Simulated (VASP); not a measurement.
# ScCo (Pm-3m) in VASP: notebook

Runs on ScCo. Level: r2SCAN. Tasks: single point.

All numbers are computed with VASP 6.6.1; they aren't measurements. Logs are shortened: lines on timing, memory, paths and dates and some standing lists are left out, and cuts for length are marked.

## Step 1: The cell of the first run

The structure is cubic, space group Pm-3m (No. 221). Conventional cell: a = 3.342 Å, b = 3.342 Å, c = 3.342 Å, α = 90.00°, β = 90.00°, γ = 90.00°. Sc (site symmetry m-3m) has 8 Co at 2.89 Å and 6 Sc at 3.34 Å within 3.8 Å. Within 3.8 Å of Co (site symmetry m-3m) lie 8 Sc at 2.89 Å and 6 Co at 3.34 Å.

## Step 2: Single point, r2SCAN (18.66 Å³/atom)

POSCAR reads:

```
ScCo
1.0
    3.3420612001      0.0000000000      0.0000000000
    0.0000000000      3.3420612001      0.0000000000
    0.0000000000      0.0000000000      3.3420612001
Sc Co
1 1
Direct
    0.5000000000      0.5000000000      0.5000000000
    0.0000000000      0.0000000000      0.0000000000
```

INCAR.step1 reads:

```
SYSTEM = ScCo
PREC     = Accurate       ! precision mode
ENCUT    = 660            ! plane-wave cutoff, eV
ISMEAR   = -1             ! smearing method
SIGMA    = 0.05           ! smearing width, eV
LREAL    = .False.        ! projectors in reciprocal space
LASPH    = .True.         ! aspherical terms in the spheres
NELM     = 120            ! most SCF steps
NBANDS   = 17             ! bands
GGA      = PE             ! functional
ALGO     = Normal         ! electronic algorithm
EDIFF    = 1E-5           ! SCF threshold, eV
LWAVE    = .True.         ! write WAVECAR
LCHARG   = .False.        ! write CHGCAR
GGA_COMPAT= .False.
```

INCAR.step2 reads:

```
SYSTEM = ScCo
PREC     = Accurate       ! precision mode
ENCUT    = 660            ! plane-wave cutoff, eV
EDIFF    = 1E-6           ! SCF threshold, eV
ISMEAR   = -1             ! smearing method
SIGMA    = 0.05           ! smearing width, eV
LREAL    = .False.        ! projectors in reciprocal space
LASPH    = .True.         ! aspherical terms in the spheres
NELM     = 120            ! most SCF steps
ALGO     = Normal         ! electronic algorithm
ISIF     = 2              ! what is computed and relaxed
LWAVE    = .False.        ! write WAVECAR
LCHARG   = .True.         ! write CHGCAR
METAGGA  = R2SCAN         ! meta-GGA
LMIXTAU  = .True.       
LELF     = .True.         ! ELF
LVHAR    = .True.       
NBANDS   = 17             ! bands
ISTART   = 1            
GGA_COMPAT= .False.
```

KPOINTS reads:

```
regular mesh
0
Gamma
  9 9 9
  0 0 0
```

Potentials or basis: VASP PAW PBE potentials, release 64 (Sc_sv, Co).

Launch:

```bash
cat potpaw_PBE.64/Sc_sv/POTCAR potpaw_PBE.64/Co/POTCAR > POTCAR
cp INCAR.step1 INCAR
mpirun -np 1 vasp_std > vasp.out
cp INCAR.step2 INCAR
mpirun -np 1 vasp_std > vasp.out
```

OUTCAR:

```text
SYSTEM = ScCo
   PREC = Accurate
   ENCUT = 660
   EDIFF = 1E-6
   ISMEAR = -1
   LREAL = .False.
   LASPH = .True.
   NELM = 120
   ISIF = 2
   METAGGA = R2SCAN
   ISTART = 1

 ion  position               nearest neighbor table
   1  0.500  0.500  0.500-   2 2.89   2 2.89   2 2.89   2 2.89   2 2.89   2 2.89   2 2.89   2 2.89

   2  0.000  0.000  0.000-   1 2.89   1 2.89   1 2.89   1 2.89   1 2.89   1 2.89   1 2.89   1 2.89

  LATTYP: Found a simple cubic cell.
 ALAT       =     3.3420612001

  Lattice vectors:

 A1 = (   3.3420612001,   0.0000000000,   0.0000000000)
 A2 = (   0.0000000000,   3.3420612001,   0.0000000000)
 A3 = (   0.0000000000,   0.0000000000,   3.3420612001)

Analysis of symmetry for initial positions (statically):
=====================================================================
 Subroutine PRICEL returns:
 Original cell was already a primitive cell.

 Routine SETGRP: Setting up the symmetry group for a
 simple cubic supercell.

 Subroutine GETGRP returns: Found 48 space group operations
 (whereof 48 operations were pure point group operations)
 out of a pool of 48 trial point group operations.

The static configuration has the point symmetry O_h .

Analysis of symmetry for dynamics (positions and initial velocities):
=====================================================================
 Subroutine PRICEL returns:
 Original cell was already a primitive cell.

 Routine SETGRP: Setting up the symmetry group for a
 simple cubic supercell.

 Subroutine GETGRP returns: Found 48 space group operations
 (whereof 48 operations were pure point group operations)
 out of a pool of 48 trial point group operations.

The dynamic configuration has the point symmetry O_h .

 Subroutine INISYM returns: Found 48 space group operations
 (whereof 48 operations are pure point group operations),
 and found     1 'primitive' translations

----------------------------------------------------------------------------------------

                                     Primitive cell

  volume of cell :      37.3287

  direct lattice vectors                    reciprocal lattice vectors
     3.342061200  0.000000000  0.000000000     0.299216543  0.000000000  0.000000000
     0.000000000  3.342061200  0.000000000     0.000000000  0.299216543  0.000000000
     0.000000000  0.000000000  3.342061200     0.000000000  0.000000000  0.299216543

  length of vectors
     3.342061200  3.342061200  3.342061200     0.299216543  0.299216543  0.299216543

  position of ions in fractional coordinates (direct lattice)
     0.500000000  0.500000000  0.500000000
     0.000000000  0.000000000  0.000000000

  ion indices of the primitive-cell ions
   primitive index   ion index
                 1           1
                 2           2

----------------------------------------------------------------------------------------

 KPOINTS: regular mesh

Automatic generation of k-mesh.
 Grid dimensions read from file:
 generate k-points for:    9    9    9

 Generating k-lattice:

  Cartesian coordinates                     Fractional coordinates (reciprocal lattice)
     0.033246283  0.000000000  0.000000000     0.111111111  0.000000000  0.000000000
     0.000000000  0.033246283  0.000000000     0.000000000  0.111111111  0.000000000
     0.000000000  0.000000000  0.033246283     0.000000000  0.000000000  0.111111111

  Length of vectors
     0.033246283  0.033246283  0.033246283

  Shift w.r.t. Gamma in fractional coordinates (k-lattice)
     0.000000000  0.000000000  0.000000000

 Subroutine IBZKPT returns following result:
 ===========================================

 Found     35 irreducible k-points:

 Following reciprocal coordinates:
            Coordinates               Weight
  0.000000  0.000000  0.000000      1.000000
  0.111111  0.000000  0.000000      6.000000
  0.222222  0.000000  0.000000      6.000000
  0.333333  0.000000  0.000000      6.000000
  0.444444  0.000000  0.000000      6.000000
  0.111111  0.111111  0.000000     12.000000
[... 16 lines left out ...]
  0.333333  0.333333  0.111111     24.000000
  0.444444  0.333333  0.111111     48.000000
 [... further k-points ...]
   k-points           NKPTS =     35   k-points in BZ     NKDIM =     35   number of bands    NBANDS=     17
   number of dos      NEDOS =    301   number of ions     NIONS =      2
   total plane-waves  NPLWV =  21952
   dimension x,y,z NGX =    28 NGY =   28 NGZ =   28
   dimension x,y,z NGXF=    56 NGYF=   56 NGZF=   56
   ions per type =               1   1
   NGX,Y,Z   is equivalent  to a cutoff of  13.93, 13.93, 13.93 a.u.
   NGXF,Y,Z  is equivalent  to a cutoff of  27.86, 27.86, 27.86 a.u.
 SYSTEM =  ScCo
   PREC   = accura    normal or accurate (medium, high low for compatibility)
   ISTART =      1    job   : 0-new  1-cont  2-samecut
   ICHARG =      0    charge: 1-file 2-atom 10-const
   ISPIN  =      1    spin polarized calculation?
   LNONCOLLINEAR =      F non collinear calculations
   LSORBIT =      F    spin-orbit coupling
   LASPH  =      T    aspherical Exc in radial PAW
   ENCUT  =  660.0 eV  48.51 Ry    6.96 a.u.   7.00  7.00  7.00*2*pi/ulx,y,z
   NELM   =    120;   NELMIN=  2; NELMDL=  0     # of ELM steps
   EDIFF  = 0.1E-05   stopping-criterion for ELM
   LREAL  =      F    real-space projection
[... 7 lines left out ...]
   TEBEG  =    0.0;   TEEND  =   0.0 temperature during run
   PSTRESS=    0.0 pullay stress
   NELECT =      20.0000    total number of electrons
   NUPDOWN=      -1.0000    fix difference up-down
   EMIN   =  10.00;   EMAX   =-10.00  energy-range for DOS
   EFERMI =   0.00;   METHOD = LEGACY
   ISMEAR =    -1;   SIGMA  =   0.05  broadening in eV -4-tet -1-fermi 0-gaus
   EFERMI_NEDOS =   21; number of points for ismear=-14 and -15
   IALGO  =     38    algorithm
   IMIX   =      4    mixing-type and parameters
     AMIX     =   0.40;   BMIX     =  1.00
     AMIX_MAG =   1.60;   BMIX_MAG =  1.00
  volume/ion in A,a.u.               =      18.66       125.95
  Fermi-wavevector in a.u.,A,eV,Ry     =   1.329649  2.512673 24.054654  1.767967
  Thomas-Fermi vector in A             =   2.458796
   LORBIT       =      0    0 simple, 1 ext, 2 COOP (PROOUT), +10 PAW based schemes
   METAGGA = R2SCAN    functional components
   LHFCALC =     F    Hartree Fock is set to
   AEXX    =    0.0000 exact exchange contribution
   IVDW    =     0    specifies the selected vdW correction
   LEPSILON=     F    determine dielectric tensor
   LRPA    =     F    only Hartree local field effects (RPA)
 non-spin polarized calculation
  energy-cutoff  :      660.00
  volume of cell :       37.33
 maximum number of plane-waves:      1463
   NGX = 15   NGY = 15   NGZ = 15

 number of electron      20.0000000 magnetization

 Free energy of the ion-electron system (eV)
  ---------------------------------------------------
  ext. energy  EPLUGINS =         0.00000000
  ---------------------------------------------------
  free energy    TOTEN  =       -24.59709259 eV

  energy without entropy =      -24.59248726  energy(sigma->0) =      -24.59478992

 E-fermi :   4.9409     XC(G=0): -11.6461

 val. band max:        4.9035896103   @ k =   0.4444   0.4444   0.0000
 cond. band min:       5.0102981717   @ k =   0.4444   0.4444   0.4444
 fundamental gap:      0.1067085613
 Fermi energy:         4.9408966158

 k-point     1 :       0.0000    0.0000    0.0000
  band No.  band energies     occupation
      1     -46.6639      2.00000
      2     -24.2097      2.00000
      3     -24.2097      2.00000
      4     -24.2097      2.00000
      5      -1.4519      2.00000
      6       2.8843      2.00000
[... 9 lines left out ...]
     16      12.5384      0.00000
     17      12.5384      0.00000

 k-point     2 :       0.1111    0.0000    0.0000
  band No.  band energies     occupation
      1     -46.6620      2.00000
      2     -24.2310      2.00000
      3     -24.2080      2.00000
      4     -24.2080      2.00000
      5      -1.2525      2.00000
      6       2.9380      2.00000
[... 9 lines left out ...]
     16      11.6686      0.00000
     17      13.0378      0.00000

 k-point     3 :       0.2222    0.0000    0.0000
  band No.  band energies     occupation
      1     -46.6574      2.00000
      2     -24.2846      2.00000
      3     -24.2037      2.00000
      4     -24.2037      2.00000
      5      -0.6730      2.00000
      6       3.0397      2.00000
[... 9 lines left out ...]
     16      10.2910      0.00000
     17      14.2339      0.00000

 k-point     4 :       0.3333    0.0000    0.0000
  band No.  band energies     occupation
      1     -46.6522      2.00000
      2     -24.3449      2.00000
      3     -24.1987      2.00000
      4     -24.1987      2.00000
      5       0.2258      2.00000
      6       2.9952      2.00000
[... 9 lines left out ...]
     16       9.6137      0.00000
     17      15.7829      0.00000

 k-point     5 :       0.4444    0.0000    0.0000
  band No.  band energies     occupation
      1     -46.6487      2.00000
      2     -24.3839      2.00000
      3     -24.1955      2.00000
      4     -24.1955      2.00000
      5       1.2931      2.00000
      6       2.4960      2.00000
[... 9 lines left out ...]
     16       9.5534      0.00000
     17      17.2397      0.00000

 k-point     6 :       0.1111    0.1111    0.0000
  band No.  band energies     occupation
      1     -46.6602      2.00000
      2     -24.2305      2.00000
      3     -24.2278      2.00000
      4     -24.2063      2.00000
      5      -1.0570      2.00000
      6       3.0103      2.00000
[... 9 lines left out ...]
     16      11.9163      0.00000
     17      12.3235      0.00000
[... 281 lines left out ...]
 k-point    21 :       0.3333    0.2222    0.1111
  band No.  band energies     occupation
      1     -46.6443      2.00000
      2     -24.3327      2.00000
      3     -24.2676      2.00000
      4     -24.2121      2.00000
      5       0.9814      2.00000
      6       3.1550      2.00000
[... 9 lines left out ...]
     16      10.2338      0.00000
     17      12.9152      0.00000

 k-point    22 :       0.4444    0.2222    0.1111
  band No.  band energies     occupation
      1     -46.6409      2.00000
      2     -24.3704      2.00000
      3     -24.2634      2.00000
      4     -24.2085      2.00000
      5       1.8159      2.00000
      6       2.7709      2.00000
[... 9 lines left out ...]
     16       9.6477      0.00000
     17      13.8495      0.00000

 k-point    23 :       0.3333    0.3333    0.1111
  band No.  band energies     occupation
      1     -46.6393      2.00000
      2     -24.3270      2.00000
      3     -24.3226      2.00000
      4     -24.2065      2.00000
      5       1.5775      2.00000
      6       2.9703      2.00000
[... 9 lines left out ...]
     16      10.0953      0.00000
     17      12.2632      0.00000

 k-point    24 :       0.4444    0.3333    0.1111
  band No.  band energies     occupation
      1     -46.6360      2.00000
      2     -24.3618      2.00000
      3     -24.3197      2.00000
      4     -24.2029      2.00000
      5       2.0963      2.00000
      6       2.7258      2.00000
[... 9 lines left out ...]
     16       9.5878      0.00000
     17      12.6465      0.00000

 [... further k-points ...]

------------------------ aborting loop because EDIFF is reached ----------------------------------------

  FORCE on cell =-STRESS in cart. coord.  units (eV):
  Direction    XX          YY          ZZ          XY          YZ          ZX
  --------------------------------------------------------------------------------------
  -------------------------------------------------------------------------------------
  Total       -4.2578371     -4.2578371     -4.2578371      0.0000000      0.0000000      0.0000000
  in kB     -182.7495986   -182.7495986   -182.7495986      0.0000000      0.0000000      0.0000000
  external PRESSURE =    -182.7495986 kB  Pullay stress =       0.0000000 kB

 VOLUME and BASIS-vectors are now :
 -----------------------------------------------------------------------------
  energy-cutoff  :      660.00
  volume of cell :       37.33
      direct lattice vectors                 reciprocal lattice vectors
     3.342061200  0.000000000  0.000000000     0.299216543  0.000000000  0.000000000
     0.000000000  3.342061200  0.000000000     0.000000000  0.299216543  0.000000000
     0.000000000  0.000000000  3.342061200     0.000000000  0.000000000  0.299216543

 POSITION                                       TOTAL-FORCE (eV/Angst)
 -----------------------------------------------------------------------------------
      1.67103      1.67103      1.67103         0.000000      0.000000      0.000000
      0.00000      0.00000      0.00000         0.000000      0.000000      0.000000
 -----------------------------------------------------------------------------------
    total drift:                                0.000000      0.000000      0.000000

  FREE ENERGIE OF THE ION-ELECTRON SYSTEM (eV)
  ---------------------------------------------------
  free  energy   TOTEN  =       -24.5970925893 eV

  energy  without entropy=      -24.5924872591  energy(sigma->0) =      -24.59478992
```

Wall time 2 min (1 thread of Intel Xeon 8481C, shared host); peak memory 0.19 GiB.

Results:

```
Free energy : -24.5971 eV
Pressure    : -18.3 GPa
```

Caveat: the cell stands under tension; the PAW data sets were made with another functional, which shifts forces and pressure a little; the run has no spin polarisation. Spin polarisation is off, so any magnetic state and its effect on volume and gap are missing.

(Part 1 of 3 ends here.)
